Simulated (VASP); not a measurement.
# SbAs (R-3m) in VASP: notebook

Runs on SbAs. Level: PBEsol. Tasks: single point.

Program: VASP 6.6.1. These are calculated values, not measurements. Logs are shortened: lines on timing, memory, paths and dates and some standing lists are left out, and cuts for length are marked.

### Step 1. The cell of the first run

Symmetry: R-3m, No. 166, trigonal system. The conventional cell has a = 3.961 Å, b = 3.961 Å, c = 11.195 Å, α = 90.00°, β = 90.00°, γ = 120.00°. Within 4.0 Å of Sb (site symmetry -3m) lie 6 As at 2.95 Å and 6 Sb at 3.96 Å. As (site symmetry -3m) has 6 Sb at 2.95 Å and 6 As at 3.96 Å within 4.0 Å.

### Step 2. Single point, PBEsol

Contents of INCAR:

```
SYSTEM = SbAs
PREC = Accurate
ENCUT = 520
EDIFF = 1E-7
ISMEAR = 0
SIGMA = 0.15
LREAL = .FALSE.
LASPH = .TRUE.
NELM = 100
ALGO = Normal
ISIF = 2
LWAVE = .FALSE.
LCHARG = .FALSE.
GGA = PS
NBANDS = 12
```

Contents of KPOINTS:

```
Automatic mesh
0
G
  18 18 18
  0 0 0
```

Contents of POSCAR:

```
SbAs
1.0
    1.9802794914      1.1433148974      3.7317592439
   -1.9802794914      1.1433148974      3.7317592439
    0.0000000000     -2.2866297949      3.7317592439
Sb As
1 1
Direct
    0.5000000000      0.5000000000      0.5000000000
    0.0000000000      0.0000000000      0.0000000000
```

Potentials or basis: VASP PAW PBE potentials, release 64 (Sb, As).

Command:

```console
> cat potpaw_PBE.64/Sb/POTCAR potpaw_PBE.64/As/POTCAR > POTCAR
> mpirun -np 1 vasp_std > vasp.out
```

OUTCAR:

```text
SYSTEM = SbAs
   PREC = Accurate
   ENCUT = 520
   EDIFF = 1E-7
   ISMEAR = 0
   LREAL = .FALSE.
   LASPH = .TRUE.
   NELM = 100
   ISIF = 2
   GGA = PS

 ion  position               nearest neighbor table
   1  0.500  0.500  0.500-   2 2.95   2 2.95   2 2.95   2 2.95   2 2.95   2 2.95
   2  0.000  0.000  0.000-   1 2.95   1 2.95   1 2.95   1 2.95   1 2.95   1 2.95

  LATTYP: Found a trigonal (rhomboedric) cell.
 ALAT       =     4.3766086041
 COS(alpha) =     0.5905437020

  Lattice vectors:

 A1 = (   1.9802794914,   1.1433148974,   3.7317592439)
 A2 = (  -1.9802794914,   1.1433148974,   3.7317592439)
 A3 = (   0.0000000000,  -2.2866297949,   3.7317592439)

Analysis of symmetry for initial positions (statically):
=====================================================================
 Subroutine PRICEL returns:
 Original cell was already a primitive cell.

 Routine SETGRP: Setting up the symmetry group for a
 trigonal (rhombohedral) supercell.

 Subroutine GETGRP returns: Found 12 space group operations
 (whereof 12 operations were pure point group operations)
 out of a pool of 12 trial point group operations.

The static configuration has the point symmetry D_3d.

Analysis of symmetry for dynamics (positions and initial velocities):
=====================================================================
 Subroutine PRICEL returns:
 Original cell was already a primitive cell.

 Routine SETGRP: Setting up the symmetry group for a
 trigonal (rhombohedral) supercell.

 Subroutine GETGRP returns: Found 12 space group operations
 (whereof 12 operations were pure point group operations)
 out of a pool of 12 trial point group operations.

The dynamic configuration has the point symmetry D_3d.

 Subroutine INISYM returns: Found 12 space group operations
 (whereof 12 operations are pure point group operations),
 and found     1 'primitive' translations

----------------------------------------------------------------------------------------

                                     Primitive cell

  volume of cell :      50.6941

  direct lattice vectors                    reciprocal lattice vectors
     1.980279491  1.143314897  3.731759244     0.252489612  0.145774945  0.089323376
    -1.980279491  1.143314897  3.731759244    -0.252489612  0.145774945  0.089323376
     0.000000000 -2.286629795  3.731759244     0.000000000 -0.291549891  0.089323376

  length of vectors
     4.376608604  4.376608604  4.376608604     0.304926227  0.304926227  0.304926227

  position of ions in fractional coordinates (direct lattice)
     0.500000000  0.500000000  0.500000000
     0.000000000  0.000000000  0.000000000

  ion indices of the primitive-cell ions
   primitive index   ion index
                 1           1
                 2           2

----------------------------------------------------------------------------------------

 KPOINTS: Automatic mesh

Automatic generation of k-mesh.
 Grid dimensions read from file:
 generate k-points for:   18   18   18

 Generating k-lattice:

  Cartesian coordinates                     Fractional coordinates (reciprocal lattice)
     0.014027201  0.008098608  0.004962410     0.055555556  0.000000000  0.000000000
    -0.014027201  0.008098608  0.004962410     0.000000000  0.055555556  0.000000000
     0.000000000 -0.016197216  0.004962410     0.000000000  0.000000000  0.055555556

  Length of vectors
     0.016940346  0.016940346  0.016940346

  Shift w.r.t. Gamma in fractional coordinates (k-lattice)
     0.000000000  0.000000000  0.000000000

 Subroutine IBZKPT returns following result:
 ===========================================

 Found    580 irreducible k-points:

 Following reciprocal coordinates:
            Coordinates               Weight
  0.000000  0.000000  0.000000      1.000000
  0.055556 -0.000000  0.000000      6.000000
  0.111111 -0.000000  0.000000      6.000000
  0.166667  0.000000  0.000000      6.000000
  0.222222 -0.000000  0.000000      6.000000
  0.277778 -0.000000  0.000000      6.000000
[... 16 lines left out ...]
 -0.277778  0.055556  0.000000     12.000000
 -0.222222  0.055556 -0.000000     12.000000
 [... further k-points ...]
   k-points           NKPTS =    580   k-points in BZ     NKDIM =    580   number of bands    NBANDS=     12
   number of dos      NEDOS =    301   number of ions     NIONS =      2
   total plane-waves  NPLWV =  46656
   dimension x,y,z NGX =    36 NGY =   36 NGZ =   36
   dimension x,y,z NGXF=    72 NGYF=   72 NGZF=   72
   ions per type =               1   1
   NGX,Y,Z   is equivalent  to a cutoff of  13.67, 13.67, 13.67 a.u.
   NGXF,Y,Z  is equivalent  to a cutoff of  27.35, 27.35, 27.35 a.u.
 SYSTEM =  SbAs
   PREC   = accura    normal or accurate (medium, high low for compatibility)
   ISTART =      0    job   : 0-new  1-cont  2-samecut
   ICHARG =      2    charge: 1-file 2-atom 10-const
   ISPIN  =      1    spin polarized calculation?
   LNONCOLLINEAR =      F non collinear calculations
   LSORBIT =      F    spin-orbit coupling
   LASPH  =      T    aspherical Exc in radial PAW
   ENCUT  =  520.0 eV  38.22 Ry    6.18 a.u.   8.14  8.14  8.14*2*pi/ulx,y,z
   NELM   =    100;   NELMIN=  2; NELMDL= -5     # of ELM steps
   EDIFF  = 0.1E-06   stopping-criterion for ELM
   LREAL  =      F    real-space projection
   EDIFFG = 0.1E-05   stopping-criterion for IOM
   NSW    =      0    number of steps for IOM
   IBRION =     -1    ionic relax: 0-MD 1-quasi-New 2-CG
   NFREE  =      0    steps in history (QN), initial steepest desc. (CG)
   ISIF   =      2    stress and relaxation
   ISYM   =      2    0-nonsym 1-usesym 2-fastsym
   POTIM  = 0.5000    time-step for ionic-motion
   TEBEG  =    0.0;   TEEND  =   0.0 temperature during run
   PSTRESS=    0.0 pullay stress
   NELECT =      10.0000    total number of electrons
   NUPDOWN=      -1.0000    fix difference up-down
   EMIN   =  10.00;   EMAX   =-10.00  energy-range for DOS
   EFERMI =   0.00;   METHOD = LEGACY
   ISMEAR =     0;   SIGMA  =   0.15  broadening in eV -4-tet -1-fermi 0-gaus
   EFERMI_NEDOS =   21; number of points for ismear=-14 and -15
   IALGO  =     38    algorithm
   IMIX   =      4    mixing-type and parameters
     AMIX     =   0.40;   BMIX     =  1.00
     AMIX_MAG =   1.60;   BMIX_MAG =  1.00
  volume/ion in A,a.u.               =      25.35       171.05
  Fermi-wavevector in a.u.,A,eV,Ry     =   0.952992  1.800893 12.356717  0.908193
  Thomas-Fermi vector in A             =   2.081606
   LORBIT       =      0    0 simple, 1 ext, 2 COOP (PROOUT), +10 PAW based schemes
   GGA     = PS    functional components
   LHFCALC =     F    Hartree Fock is set to
   AEXX    =    0.0000 exact exchange contribution
   IVDW    =     0    specifies the selected vdW correction
   LEPSILON=     F    determine dielectric tensor
   LRPA    =     F    only Hartree local field effects (RPA)
 non-spin polarized calculation
 Gauss-broadening in eV      SIGMA  =   0.15
  energy-cutoff  :      520.00
  volume of cell :       50.69
 maximum number of plane-waves:      1397
 NGX is ok and might be reduce to    36
   NGX = 17   NGY = 17   NGZ = 17

 number of electron      10.0000000 magnetization

 Free energy of the ion-electron system (eV)
  ---------------------------------------------------
  ext. energy  EPLUGINS =         0.00000000
  ---------------------------------------------------
  free energy    TOTEN  =        -9.50399054 eV

  energy without entropy =       -9.49276182  energy(sigma->0) =       -9.49837618

 E-fermi :   6.1940     XC(G=0): -10.0135

 val. band max:        6.1910434953   @ k =  -0.1667   0.4444   0.1667
 cond. band min:       6.1941443661   @ k =   0.3889   0.3333   0.2778
 fundamental gap:      0.0031008708
 Fermi energy:         6.1939764500

 k-point     1 :       0.0000    0.0000    0.0000
  band No.  band energies     occupation
      1      -7.1099      2.00000
      2       0.9122      2.00000
      3       3.4045      2.00000
      4       5.2327      2.00000
      5       5.2327      2.00000
      6       9.7791      0.00000
      7       9.7791      0.00000
      8      10.4233      0.00000
      9      10.7780      0.00000
     10      12.3410      0.00000
     11      12.3410      0.00000
     12      14.0651      0.00000

 k-point     2 :       0.0556   -0.0000    0.0000
  band No.  band energies     occupation
      1      -7.0720      2.00000
      2       0.7930      2.00000
      3       3.4552      2.00000
      4       5.2084      2.00000
      5       5.2261      2.00000
      6       9.5843      0.00000
      7       9.6059      0.00000
      8      10.2029      0.00000
      9      10.9087      0.00000
     10      12.1711      0.00000
     11      12.4343      0.00000
     12      14.2965      0.00000

 k-point     3 :       0.1111   -0.0000    0.0000
  band No.  band energies     occupation
      1      -6.9585      2.00000
      2       0.4626      2.00000
      3       3.5781      2.00000
      4       5.1606      2.00000
      5       5.2100      2.00000
      6       9.0873      0.00000
      7       9.1772      0.00000
      8       9.7119      0.00000
      9      11.2357      0.00000
     10      11.9213      0.00000
     11      12.7022      0.00000
     12      14.9066      0.00000
[... 286 lines left out ...]
 k-point    23 :      -0.2778    0.0556    0.0000
  band No.  band energies     occupation
      1      -6.0146      2.00000
      2      -1.4897      2.00000
      3       4.0389      2.00000
      4       4.8325      2.00000
      5       5.6410      2.00000
      6       6.4514      0.01524
      7       6.9408      0.00000
      8       8.7906      0.00000
      9      11.6191      0.00000
     10      13.5795      0.00000
     11      15.3380      0.00000
     12      17.2631      0.00000

 k-point    24 :      -0.2222    0.0556   -0.0000
  band No.  band energies     occupation
      1      -6.3665      2.00000
      2      -0.8259      2.00000
      3       3.8666      2.00000
      4       4.8547      2.00000
      5       5.4971      2.00000
      6       7.0676      0.00000
      7       7.4635      0.00000
      8       9.2459      0.00000
      9      11.4099      0.00000
     10      12.7865      0.00000
     11      14.5102      0.00000
     12      16.3542      0.00000

 [... further k-points ...]

------------------------ aborting loop because EDIFF is reached ----------------------------------------

  FORCE on cell =-STRESS in cart. coord.  units (eV):
  Direction    XX          YY          ZZ          XY          YZ          ZX
  --------------------------------------------------------------------------------------
  -------------------------------------------------------------------------------------
  Total       -0.7691041     -0.7691041     -2.5027784     -0.0000000      0.0000000      0.0000000
  in kB      -24.3073992    -24.3073992    -79.0998671     -0.0000000      0.0000000      0.0000000
  external PRESSURE =     -42.5715552 kB  Pullay stress =       0.0000000 kB

 VOLUME and BASIS-vectors are now :
 -----------------------------------------------------------------------------
  energy-cutoff  :      520.00
  volume of cell :       50.69
      direct lattice vectors                 reciprocal lattice vectors
     1.980279491  1.143314897  3.731759244     0.252489612  0.145774945  0.089323376
    -1.980279491  1.143314897  3.731759244    -0.252489612  0.145774945  0.089323376
     0.000000000 -2.286629795  3.731759244     0.000000000 -0.291549891  0.089323376

 POSITION                                       TOTAL-FORCE (eV/Angst)
 -----------------------------------------------------------------------------------
      0.00000     -0.00000      5.59764         0.000000     -0.000000      0.000000
      0.00000      0.00000      0.00000        -0.000000      0.000000      0.000000
 -----------------------------------------------------------------------------------
    total drift:                                0.000000      0.000000      0.000000

  FREE ENERGIE OF THE ION-ELECTRON SYSTEM (eV)
  ---------------------------------------------------
  free  energy   TOTEN  =        -9.5039905410 eV

  energy  without entropy=       -9.4927618166  energy(sigma->0) =       -9.49837618
```

Run time: 9.4 min. Hardware: 1 thread of Oxide Virtual Turin-like, shared host; peak memory 0.49 GiB.

What came out:

| Quantity | Value |
| --- | --- |
| Free energy | -9.5040 eV |
| Pressure | -4.3 GPa |
| Band gap on the k mesh | zero (bands 5 and 6 overlap by 1.76 eV) |

Caveat: the stress differs along the axes, from -8 to -2 GPa; the PAW data sets were made with another functional, which shifts forces and pressure a little; spin-orbit coupling is left out, which moves the levels of the heavy elements.

(Continued in part 2 of 2.)

The gap in the log of VASP goes by the Fermi energy; the results here count the filled bands.